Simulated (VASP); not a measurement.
# TiRe (P4/mmm) in VASP: notebook

Runs on TiRe. Level: PBEsol. Tasks: single point.

All numbers are computed with VASP 6.6.1; they aren't measurements. Logs are shortened: lines on timing, memory, paths and dates and some standing lists are left out, and cuts for length are marked.

### 1 The cell of the first run

It takes space group P4/mmm (No. 123, tetragonal). Conventional cell: a = 3.212 Å, b = 3.212 Å, c = 3.118 Å, α = 90.00°, β = 90.00°, γ = 90.00°. Ti (site symmetry 4/mmm) has 8 Re at 2.75 Å and 6 Ti at 3.12 to 3.21 Å within 3.6 Å. Re (site symmetry 4/mmm) has 8 Ti at 2.75 Å and 6 Re at 3.12 to 3.21 Å within 3.6 Å.

### 2 Single point, PBEsol (strain +0.030 along x and y, +0.000 along z)

INCAR

```
SYSTEM = TiRe
PREC = Accurate
ENCUT = 520
EDIFF = 1E-6
ISMEAR = 0
SIGMA = 0.15
LREAL = .FALSE.
LASPH = .TRUE.
NELM = 100
ALGO = Normal
ISIF = 2
LWAVE = .FALSE.
LCHARG = .FALSE.
GGA = PS
NBANDS = 16
```

KPOINTS

```
Automatic mesh
0
G
  16 16 16
  0 0 0
```

POSCAR

```
TiRe
1.0
    3.2115400000      0.0000000000      0.0000000000
    0.0000000000      3.2115400000      0.0000000000
    0.0000000000      0.0000000000      3.1180000000
Ti Re
1 1
Direct
    0.5000000000      0.5000000000      0.5000000000
    0.0000000000      0.0000000000      0.0000000000
```

Potentials or basis: VASP PAW PBE potentials, release 64 (Ti_sv, Re).

On the command line:

```bash
cat potpaw_PBE.64/Ti_sv/POTCAR potpaw_PBE.64/Re/POTCAR > POTCAR
mpirun -np 1 vasp_std > vasp.out
```

OUTCAR:

```text
SYSTEM = TiRe
   PREC = Accurate
   ENCUT = 520
   EDIFF = 1E-6
   ISMEAR = 0
   LREAL = .FALSE.
   LASPH = .TRUE.
   NELM = 100
   ISIF = 2
   GGA = PS

 ion  position               nearest neighbor table
   1  0.500  0.500  0.500-   2 2.75   2 2.75   2 2.75   2 2.75   2 2.75   2 2.75   2 2.75   2 2.75

   2  0.000  0.000  0.000-   1 2.75   1 2.75   1 2.75   1 2.75   1 2.75   1 2.75   1 2.75   1 2.75

  LATTYP: Found a simple tetragonal cell.
 ALAT       =     3.2115400000
 C/A-ratio  =     0.9708737864

  Lattice vectors:

 A1 = (   3.2115400000,   0.0000000000,   0.0000000000)
 A2 = (   0.0000000000,   3.2115400000,   0.0000000000)
 A3 = (   0.0000000000,   0.0000000000,   3.1180000000)

Analysis of symmetry for initial positions (statically):
=====================================================================
 Subroutine PRICEL returns:
 Original cell was already a primitive cell.

 Routine SETGRP: Setting up the symmetry group for a
 simple tetragonal supercell.

 Subroutine GETGRP returns: Found 16 space group operations
 (whereof 16 operations were pure point group operations)
 out of a pool of 16 trial point group operations.

The static configuration has the point symmetry D_4h.

Analysis of symmetry for dynamics (positions and initial velocities):
=====================================================================
 Subroutine PRICEL returns:
 Original cell was already a primitive cell.

 Routine SETGRP: Setting up the symmetry group for a
 simple tetragonal supercell.

 Subroutine GETGRP returns: Found 16 space group operations
 (whereof 16 operations were pure point group operations)
 out of a pool of 16 trial point group operations.

The dynamic configuration has the point symmetry D_4h.

 Subroutine INISYM returns: Found 16 space group operations
 (whereof 16 operations are pure point group operations),
 and found     1 'primitive' translations

----------------------------------------------------------------------------------------

                                     Primitive cell

  volume of cell :      32.1590

  direct lattice vectors                    reciprocal lattice vectors
     3.211540000  0.000000000  0.000000000     0.311377096  0.000000000  0.000000000
     0.000000000  3.211540000  0.000000000     0.000000000  0.311377096  0.000000000
     0.000000000  0.000000000  3.118000000     0.000000000  0.000000000  0.320718409

  length of vectors
     3.211540000  3.211540000  3.118000000     0.311377096  0.311377096  0.320718409

  position of ions in fractional coordinates (direct lattice)
     0.500000000  0.500000000  0.500000000
[... 80 lines left out ...]
   EDIFFG = 0.1E-04   stopping-criterion for IOM
   NSW    =      0    number of steps for IOM
   IBRION =     -1    ionic relax: 0-MD 1-quasi-New 2-CG
   NFREE  =      0    steps in history (QN), initial steepest desc. (CG)
   ISIF   =      2    stress and relaxation
   ISYM   =      2    0-nonsym 1-usesym 2-fastsym
   POTIM  = 0.5000    time-step for ionic-motion
   TEBEG  =    0.0;   TEEND  =   0.0 temperature during run
   PSTRESS=    0.0 pullay stress
   NELECT =      19.0000    total number of electrons
   NUPDOWN=      -1.0000    fix difference up-down
   EMIN   =  10.00;   EMAX   =-10.00  energy-range for DOS
   EFERMI =   0.00;   METHOD = LEGACY
   ISMEAR =     0;   SIGMA  =   0.15  broadening in eV -4-tet -1-fermi 0-gaus
   EFERMI_NEDOS =   21; number of points for ismear=-14 and -15
   IALGO  =     38    algorithm
   IMIX   =      4    mixing-type and parameters
     AMIX     =   0.40;   BMIX     =  1.00
     AMIX_MAG =   1.60;   BMIX_MAG =  1.00
  volume/ion in A,a.u.               =      16.08       108.51
  Fermi-wavevector in a.u.,A,eV,Ry     =   1.373700  2.595916 25.674882  1.887051
  Thomas-Fermi vector in A             =   2.499193
   LORBIT       =      0    0 simple, 1 ext, 2 COOP (PROOUT), +10 PAW based schemes
   GGA     = PS    functional components
   LHFCALC =     F    Hartree Fock is set to
   AEXX    =    0.0000 exact exchange contribution
   IVDW    =     0    specifies the selected vdW correction
   LEPSILON=     F    determine dielectric tensor
   LRPA    =     F    only Hartree local field effects (RPA)
 non-spin polarized calculation
 Gauss-broadening in eV      SIGMA  =   0.15
  energy-cutoff  :      520.00
  volume of cell :       32.16
 maximum number of plane-waves:       888
 NGX is ok and might be reduce to    24
   NGX = 11   NGY = 11   NGZ = 11

 number of electron      19.0000002 magnetization

 Free energy of the ion-electron system (eV)
  ---------------------------------------------------
  ext. energy  EPLUGINS =         0.00000000
  ---------------------------------------------------
  free energy    TOTEN  =       -22.33623148 eV

  energy without entropy =      -22.31666541  energy(sigma->0) =      -22.32644844

 E-fermi :   7.3267     XC(G=0): -12.6933

 val. band max:        7.3252684383   @ k =   0.4375   0.3125   0.0000
 cond. band min:       7.3314465214   @ k =   0.5000   0.1875   0.3125
 fundamental gap:      0.0061780831
 Fermi energy:         7.3266665358

 k-point     1 :       0.0000    0.0000    0.0000
  band No.  band energies     occupation
      1     -48.6844      2.00000
      2     -24.9627      2.00000
      3     -24.9627      2.00000
      4     -24.9348      2.00000
      5      -0.0725      2.00000
      6       3.5162      2.00000
[... 433 lines left out ...]
      3     -24.9793      2.00000
      4     -24.9288      2.00000
      5       2.9943      2.00000
      6       4.5496      2.00000
[... 8 lines left out ...]
     15      10.4732      0.00000
     16      11.2641      0.00000

 [... further k-points ...]

------------------------ aborting loop because EDIFF is reached ----------------------------------------

  FORCE on cell =-STRESS in cart. coord.  units (eV):
  Direction    XX          YY          ZZ          XY          YZ          ZX
  --------------------------------------------------------------------------------------
  -------------------------------------------------------------------------------------
  Total       -4.0769459     -4.0769459     -3.2161568      0.0000000      0.0000000     -0.0000000
  in kB     -203.1153538   -203.1153538   -160.2304376      0.0000000      0.0000000     -0.0000000
  external PRESSURE =    -188.8203818 kB  Pullay stress =       0.0000000 kB

 VOLUME and BASIS-vectors are now :
 -----------------------------------------------------------------------------
  energy-cutoff  :      520.00
  volume of cell :       32.16
      direct lattice vectors                 reciprocal lattice vectors
     3.211540000  0.000000000  0.000000000     0.311377096  0.000000000  0.000000000
     0.000000000  3.211540000  0.000000000     0.000000000  0.311377096  0.000000000
     0.000000000  0.000000000  3.118000000     0.000000000  0.000000000  0.320718409

 POSITION                                       TOTAL-FORCE (eV/Angst)
 -----------------------------------------------------------------------------------
      1.60577      1.60577      1.55900         0.000000      0.000000      0.000000
      0.00000      0.00000      0.00000         0.000000      0.000000      0.000000
 -----------------------------------------------------------------------------------
    total drift:                                0.000000      0.000000     -0.000000

  FREE ENERGIE OF THE ION-ELECTRON SYSTEM (eV)
  ---------------------------------------------------
  free  energy   TOTEN  =       -22.3362314810 eV

  energy  without entropy=      -22.3166654080  energy(sigma->0) =      -22.32644844
```

OSZICAR:

```text
N       E                     dE             d eps       ncg     rms          rms(c)
DAV:   1     0.123546624189E+03    0.12355E+03   -0.99259E+03 19440   0.145E+03
DAV:   2    -0.145906648300E+02   -0.13814E+03   -0.13387E+03 20920   0.515E+02
DAV:   3    -0.235530979483E+02   -0.89624E+01   -0.88659E+01 20488   0.873E+01
DAV:   4    -0.244369100731E+02   -0.88381E+00   -0.87934E+00 18072   0.177E+01
DAV:   5    -0.245245786891E+02   -0.87669E-01   -0.87652E-01 20472   0.600E+00    0.249E+01
DAV:   6    -0.230450594464E+02    0.14795E+01   -0.95184E+00 21032   0.322E+01    0.128E+01
DAV:   7    -0.227539203392E+02    0.29114E+00   -0.65826E+00 24336   0.362E+01    0.455E+00
DAV:   8    -0.223402105561E+02    0.41371E+00   -0.14818E+00 23328   0.130E+01    0.125E+00
DAV:   9    -0.223387669730E+02    0.14436E-02   -0.78151E-02 22008   0.378E+00    0.986E-01
DAV:  10    -0.223361388644E+02    0.26281E-02   -0.14374E-02 20176   0.154E+00    0.113E-01
DAV:  11    -0.223364255746E+02   -0.28671E-03   -0.15718E-03 20848   0.433E-01    0.977E-02
DAV:  12    -0.223362315305E+02    0.19404E-03   -0.71089E-04 22984   0.250E-01    0.113E-02
DAV:  13    -0.223362314810E+02    0.49460E-07   -0.97101E-06 19264   0.408E-02
   1 F= -.22336231E+02 E0= -.22326448E+02  d E =-.195661E-01
```

stdout:

```text
POSCAR found type information on POSCAR TiRe
 POSCAR found :  2 types and       2 ions
 scaLAPACK will be used
 -----------------------------------------------------------------------------
|                                                                             |
|                                                                             |
|     You enforced a specific xc type in the INCAR file but a different       |
|     I HOPE YOU KNOW WHAT YOU ARE DOING!                                     |
|                                                                             |
 -----------------------------------------------------------------------------

 LDA part: xc-table for (Slater+PW92), standard interpolation
 POSCAR, INCAR and KPOINTS ok, starting setup
 FFT: planning ... GRIDC
 FFT: planning ... GRID_SOFT
 FFT: planning ... GRID
 WAVECAR not read
 entering main loop
```

Run time: 2.4 min. Hardware: 1 thread of Intel Xeon Platinum 8259CL at 2.50GHz (Skylake/Cascade Lake), shared host; peak memory 0.33 GiB.

What came out:

```
Free energy            : -22.3362 eV
Pressure               : -18.9 GPa
Band gap on the k mesh : zero (an odd number of electrons rules out a gap without spin polarisation)
```

Stress tensor (GPa, compression positive):
```
-20.31   0.00   0.00
  0.00 -20.31   0.00
  0.00   0.00 -16.02
```

Levels at points of the mesh, in eV from the Fermi level:
| k point | band 7 | band 8 | band 9 | band 10 | band 11 | band 12 | band 13 | band 14 |
| --- | --- | --- | --- | --- | --- | --- | --- | --- |
| (0.00, 0.00, 0.00) | -3.76 | -0.17 | 0.12 | 0.12 | 2.56 | 2.89 | 4.40 | 4.40 |
| (0.50, 0.00, 0.00) | -2.16 | -0.27 | -0.01 | 0.02 | 1.37 | 1.45 | 1.57 | 2.62 |
| (0.50, 0.50, 0.00) | -1.55 | -1.55 | 1.30 | 1.30 | 2.01 | 2.57 | 2.70 | 3.38 |
| (0.00, 0.00, 0.50) | -2.03 | -0.35 | -0.35 | 0.10 | 1.31 | 1.32 | 1.32 | 2.52 |
| (0.50, 0.00, 0.50) | -1.90 | -1.85 | 1.51 | 1.52 | 2.30 | 2.89 | 2.97 | 3.53 |
| (0.50, 0.50, 0.50) | -2.25 | -0.64 | -0.64 | -0.52 | 2.71 | 2.93 | 3.46 | 3.59 |

Caveat: the cell differs from its parent crystal (strain +0.030 along x and y, +0.000 along z); the cell stands under tension; the PAW data sets were made with another functional, which shifts forces and pressure a little; spin-orbit coupling is left out, which moves the levels of the heavy elements.

### 3 Single point, PBEsol (strain +0.030 along x and y, -0.030 along z)

INCAR

```
ALGO     = Normal         # electronic algorithm
EDIFF    = 1E-7           # SCF threshold, eV
ENCUT    = 520            # plane-wave cutoff, eV
GGA      = PS             # functional
ISIF     = 2              # what is computed and relaxed
ISMEAR   = 0              # smearing method
LASPH    = T              # aspherical terms in the spheres
LCHARG   = T              # write CHGCAR
LELF     = T              # ELF
LREAL    = F              # projectors in reciprocal space
LVHAR    = T            
LWAVE    = F              # write WAVECAR
NBANDS   = 16             # bands
NELM     = 100            # most SCF steps
PREC     = Accurate       # precision mode
SIGMA    = 0.15           # smearing width, eV
```

KPOINTS

```
k-points
0
Gamma
  16 16 16
```

POSCAR: that of step 2 with these lines changed.

```diff
@@ -4,3 +4,3 @@
     0.0000000000      3.2115400000      0.0000000000
-    0.0000000000      0.0000000000      3.1180000000
+    0.0000000000      0.0000000000      3.0244600000
 Ti Re
```

Potentials or basis: VASP PAW PBE potentials, release 64 (Ti_sv, Re).

On the command line:

```bash
cat potpaw_PBE.64/Ti_sv/POTCAR potpaw_PBE.64/Re/POTCAR > POTCAR
mpirun -np 1 vasp_std > vasp.out
```

Wall time 2.2 min (1 thread of Intel Xeon Platinum 8259CL at 2.50GHz (Skylake/Cascade Lake), shared host); peak memory 0.33 GiB.

It converged, with:

```
Free energy            : -22.4042 eV
Pressure               : -13.1 GPa
Band gap on the k mesh : zero (an odd number of electrons rules out a gap without spin polarisation)
```

Stress tensor (GPa, compression positive):
```
-16.44   0.00   0.00
  0.00 -16.44   0.00
  0.00   0.00  -6.36
```

Levels at points of the mesh, in eV from the Fermi level:
```tsv
k point	band 6	band 7	band 8	band 9	band 10	band 11	band 12	band 13	band 14	band 15
(0.00, 0.00, 0.00)	-4.06	-3.96	-0.43	0.20	0.20	2.39	3.11	4.51	4.51	4.67
(0.50, 0.00, 0.00)	-2.73	-2.38	-0.38	-0.11	0.16	1.30	1.54	1.73	2.71	2.92
(0.50, 0.50, 0.00)	-4.09	-1.42	-1.42	1.19	1.19	1.77	2.48	2.51	3.36	5.04
(0.00, 0.00, 0.50)	-2.40	-2.10	-0.57	-0.57	0.07	1.20	1.20	1.22	2.48	4.20
(0.50, 0.00, 0.50)	-4.23	-2.17	-2.06	1.65	1.67	2.27	3.03	3.28	3.76	5.10
(0.50, 0.50, 0.50)	-2.61	-2.25	-0.76	-0.76	-0.48	2.66	3.09	3.48	3.73	7.55
```

Caveat: the cell differs from its parent crystal (strain +0.030 along x and y, -0.030 along z); the stress differs along the axes, from -16 to -6 GPa; the PAW data sets were made with another functional, which shifts forces and pressure a little; spin-orbit coupling is left out, which moves the levels of the heavy elements.

### 4 Single point, PBEsol (strain -0.030 along x and y, +0.030 along z)

INCAR

```
SYSTEM = TiRe
PREC = Accurate
ENCUT = 520
EDIFF = 1E-7
ISMEAR = 0
SIGMA = 0.15
LREAL = .False.
LASPH = .True.
NELM = 100
ALGO = Normal
ISIF = 2
LWAVE = .False.
LCHARG = .False.
GGA = PS
NBANDS = 16
```

KPOINTS

```
Automatic mesh
0
Gamma
  16 16 16
  0 0 0
```

POSCAR

```
TiRe
1.0
    3.0244600000      0.0000000000      0.0000000000
    0.0000000000      3.0244600000      0.0000000000
    0.0000000000      0.0000000000      3.2115400000
Ti Re
1 1
Direct
    0.5000000000      0.5000000000      0.5000000000
    0.0000000000      0.0000000000      0.0000000000
```

On the command line:

```bash
cat potpaw_PBE.64/Ti_sv/POTCAR potpaw_PBE.64/Re/POTCAR > POTCAR
mpirun -np 1 vasp_std > vasp.out
```

It took 1.9 min on 1 thread of Intel Xeon Platinum 8259CL at 2.50GHz (Skylake/Cascade Lake), shared host; peak memory 0.31 GiB.

The run converged. Its results:

| Property | Result |
| --- | --- |
| Free energy | -22.4840 eV |
| Pressure | -0.1 GPa |
| Band gap on the k mesh | zero (an odd number of electrons rules out a gap without spin polarisation) |

Stress tensor (GPa, compression positive):
```
 3.73  0.00  0.00
 0.00  3.73  0.00
 0.00  0.00 -7.78
```

Levels at points of the mesh, in eV from the Fermi level:
```tsv
k point	band 7	band 8	band 9	band 10	band 11	band 12	band 13	band 14
(0.00, 0.00, 0.00)	-4.31	-0.23	-0.23	0.39	2.57	3.30	4.82	5.00
(0.50, 0.00, 0.00)	-2.43	-0.69	-0.15	-0.11	1.15	1.46	1.60	2.72
(0.50, 0.50, 0.00)	-2.53	-2.53	2.04	2.04	3.12	3.40	3.62	3.98
(0.00, 0.00, 0.50)	-2.70	-0.26	0.04	0.04	1.70	1.70	1.77	2.81
(0.50, 0.00, 0.50)	-1.87	-1.77	1.55	1.58	1.96	2.82	3.18	3.83
(0.50, 0.50, 0.50)	-2.49	-0.90	-0.61	-0.61	2.84	3.49	3.70	4.04
```

Caveat: the cell differs from its parent crystal (strain -0.030 along x and y, +0.030 along z); the stress differs along the axes, from -8 to 4 GPa; the PAW data sets were made with another functional, which shifts forces and pressure a little; spin-orbit coupling is left out, which moves the levels of the heavy elements.

### 5 Single point, PBEsol (strain +0.000 along x and y, +0.030 along z)

INCAR

```
SYSTEM = TiRe
PREC = Accurate
ENCUT = 520
EDIFF = 1E-7
ISMEAR = 0
SIGMA = 0.15
LREAL = .FALSE.
LASPH = .TRUE.
NELM = 100
ALGO = Normal
ISIF = 2
LWAVE = .FALSE.
LCHARG = .FALSE.
GGA = PS
NBANDS = 16
```

KPOINTS

```
regular mesh
0
G
  16 16 16
  0 0 0
```

POSCAR

```
TiRe
1.0
    3.1180000000      0.0000000000      0.0000000000
    0.0000000000      3.1180000000      0.0000000000
    0.0000000000      0.0000000000      3.2115400000
Ti Re
1 1
Direct
    0.5000000000      0.5000000000      0.5000000000
    0.0000000000      0.0000000000      0.0000000000
```

On the command line:

```bash
cat potpaw_PBE.64/Ti_sv/POTCAR potpaw_PBE.64/Re/POTCAR > POTCAR
mpirun -np 1 vasp_std > vasp.out
```

It took 2 min on 1 thread of Intel Xeon Platinum 8259CL at 2.50GHz (Skylake/Cascade Lake), shared host; peak memory 0.33 GiB.

Results (log left out):

```yaml
Free_energy: -22.4314 eV
Pressure: -13.7 GPa
Band_gap_on_the_k_mesh: zero (an odd number of electrons rules out a gap without spin polarisation)
```

Stress tensor (GPa, compression positive):
```
-12.12   0.00   0.00
  0.00 -12.12   0.00
  0.00   0.00 -16.77
```

Levels at points of the mesh, in eV from the Fermi level:
```tsv
k point	band 6	band 7	band 8	band 9	band 10	band 11	band 12	band 13	band 14	band 15
(0.00, 0.00, 0.00)	-3.99	-3.93	-0.08	-0.08	0.20	2.65	2.98	4.54	4.63	4.63
(0.50, 0.00, 0.00)	-2.53	-2.19	-0.41	-0.16	0.02	1.30	1.41	1.51	2.63	3.58
(0.50, 0.50, 0.00)	-4.18	-2.07	-2.07	1.68	1.68	2.64	2.98	3.21	3.66	5.19
(0.00, 0.00, 0.50)	-2.69	-2.32	-0.08	-0.08	-0.06	1.55	1.55	1.56	2.73	2.97
(0.50, 0.00, 0.50)	-4.11	-1.76	-1.72	1.45	1.46	2.15	2.85	2.86	3.57	5.12
(0.50, 0.50, 0.50)	-2.38	-2.38	-0.71	-0.58	-0.58	2.81	3.08	3.58	3.72	7.46
```

Caveat: the cell differs from its parent crystal (strain +0.000 along x and y, +0.030 along z); the cell stands under tension; the PAW data sets were made with another functional, which shifts forces and pressure a little; spin-orbit coupling is left out, which moves the levels of the heavy elements.

### 6 The runs side by side

```csv
cell,gap on the mesh (eV),pressure (GPa)
"a = 3.212, b = 3.212, c = 3.118 Å, 2 atoms",none,-18.9
"a = 3.212, b = 3.212, c = 3.024 Å, 2 atoms",none,-13.1
"a = 3.024, b = 3.024, c = 3.212 Å, 2 atoms",none,-0.1
"a = 3.118, b = 3.118, c = 3.212 Å, 2 atoms",none,-13.7
```

Alike in all rows: task single point; level PBEsol; potentials or basis VASP PAW PBE potentials, release 64 (Ti_sv, Re); no spin polarisation; k mesh 16 × 16 × 16; cutoff (eV) 520; smearing gaussian 0.15 eV.

Caveats: the PAW data sets were made with another functional, which shifts forces and pressure a little; spin-orbit coupling is left out, which moves the levels of the heavy elements; the cell stands under tension (at least some runs); the stress differs along the axes, from -16 to -6 GPa (at least some runs); the stress differs along the axes, from -8 to 4 GPa (at least some runs).

Total energies depend on the potentials used, so only differences within one code and one set of settings carry meaning.
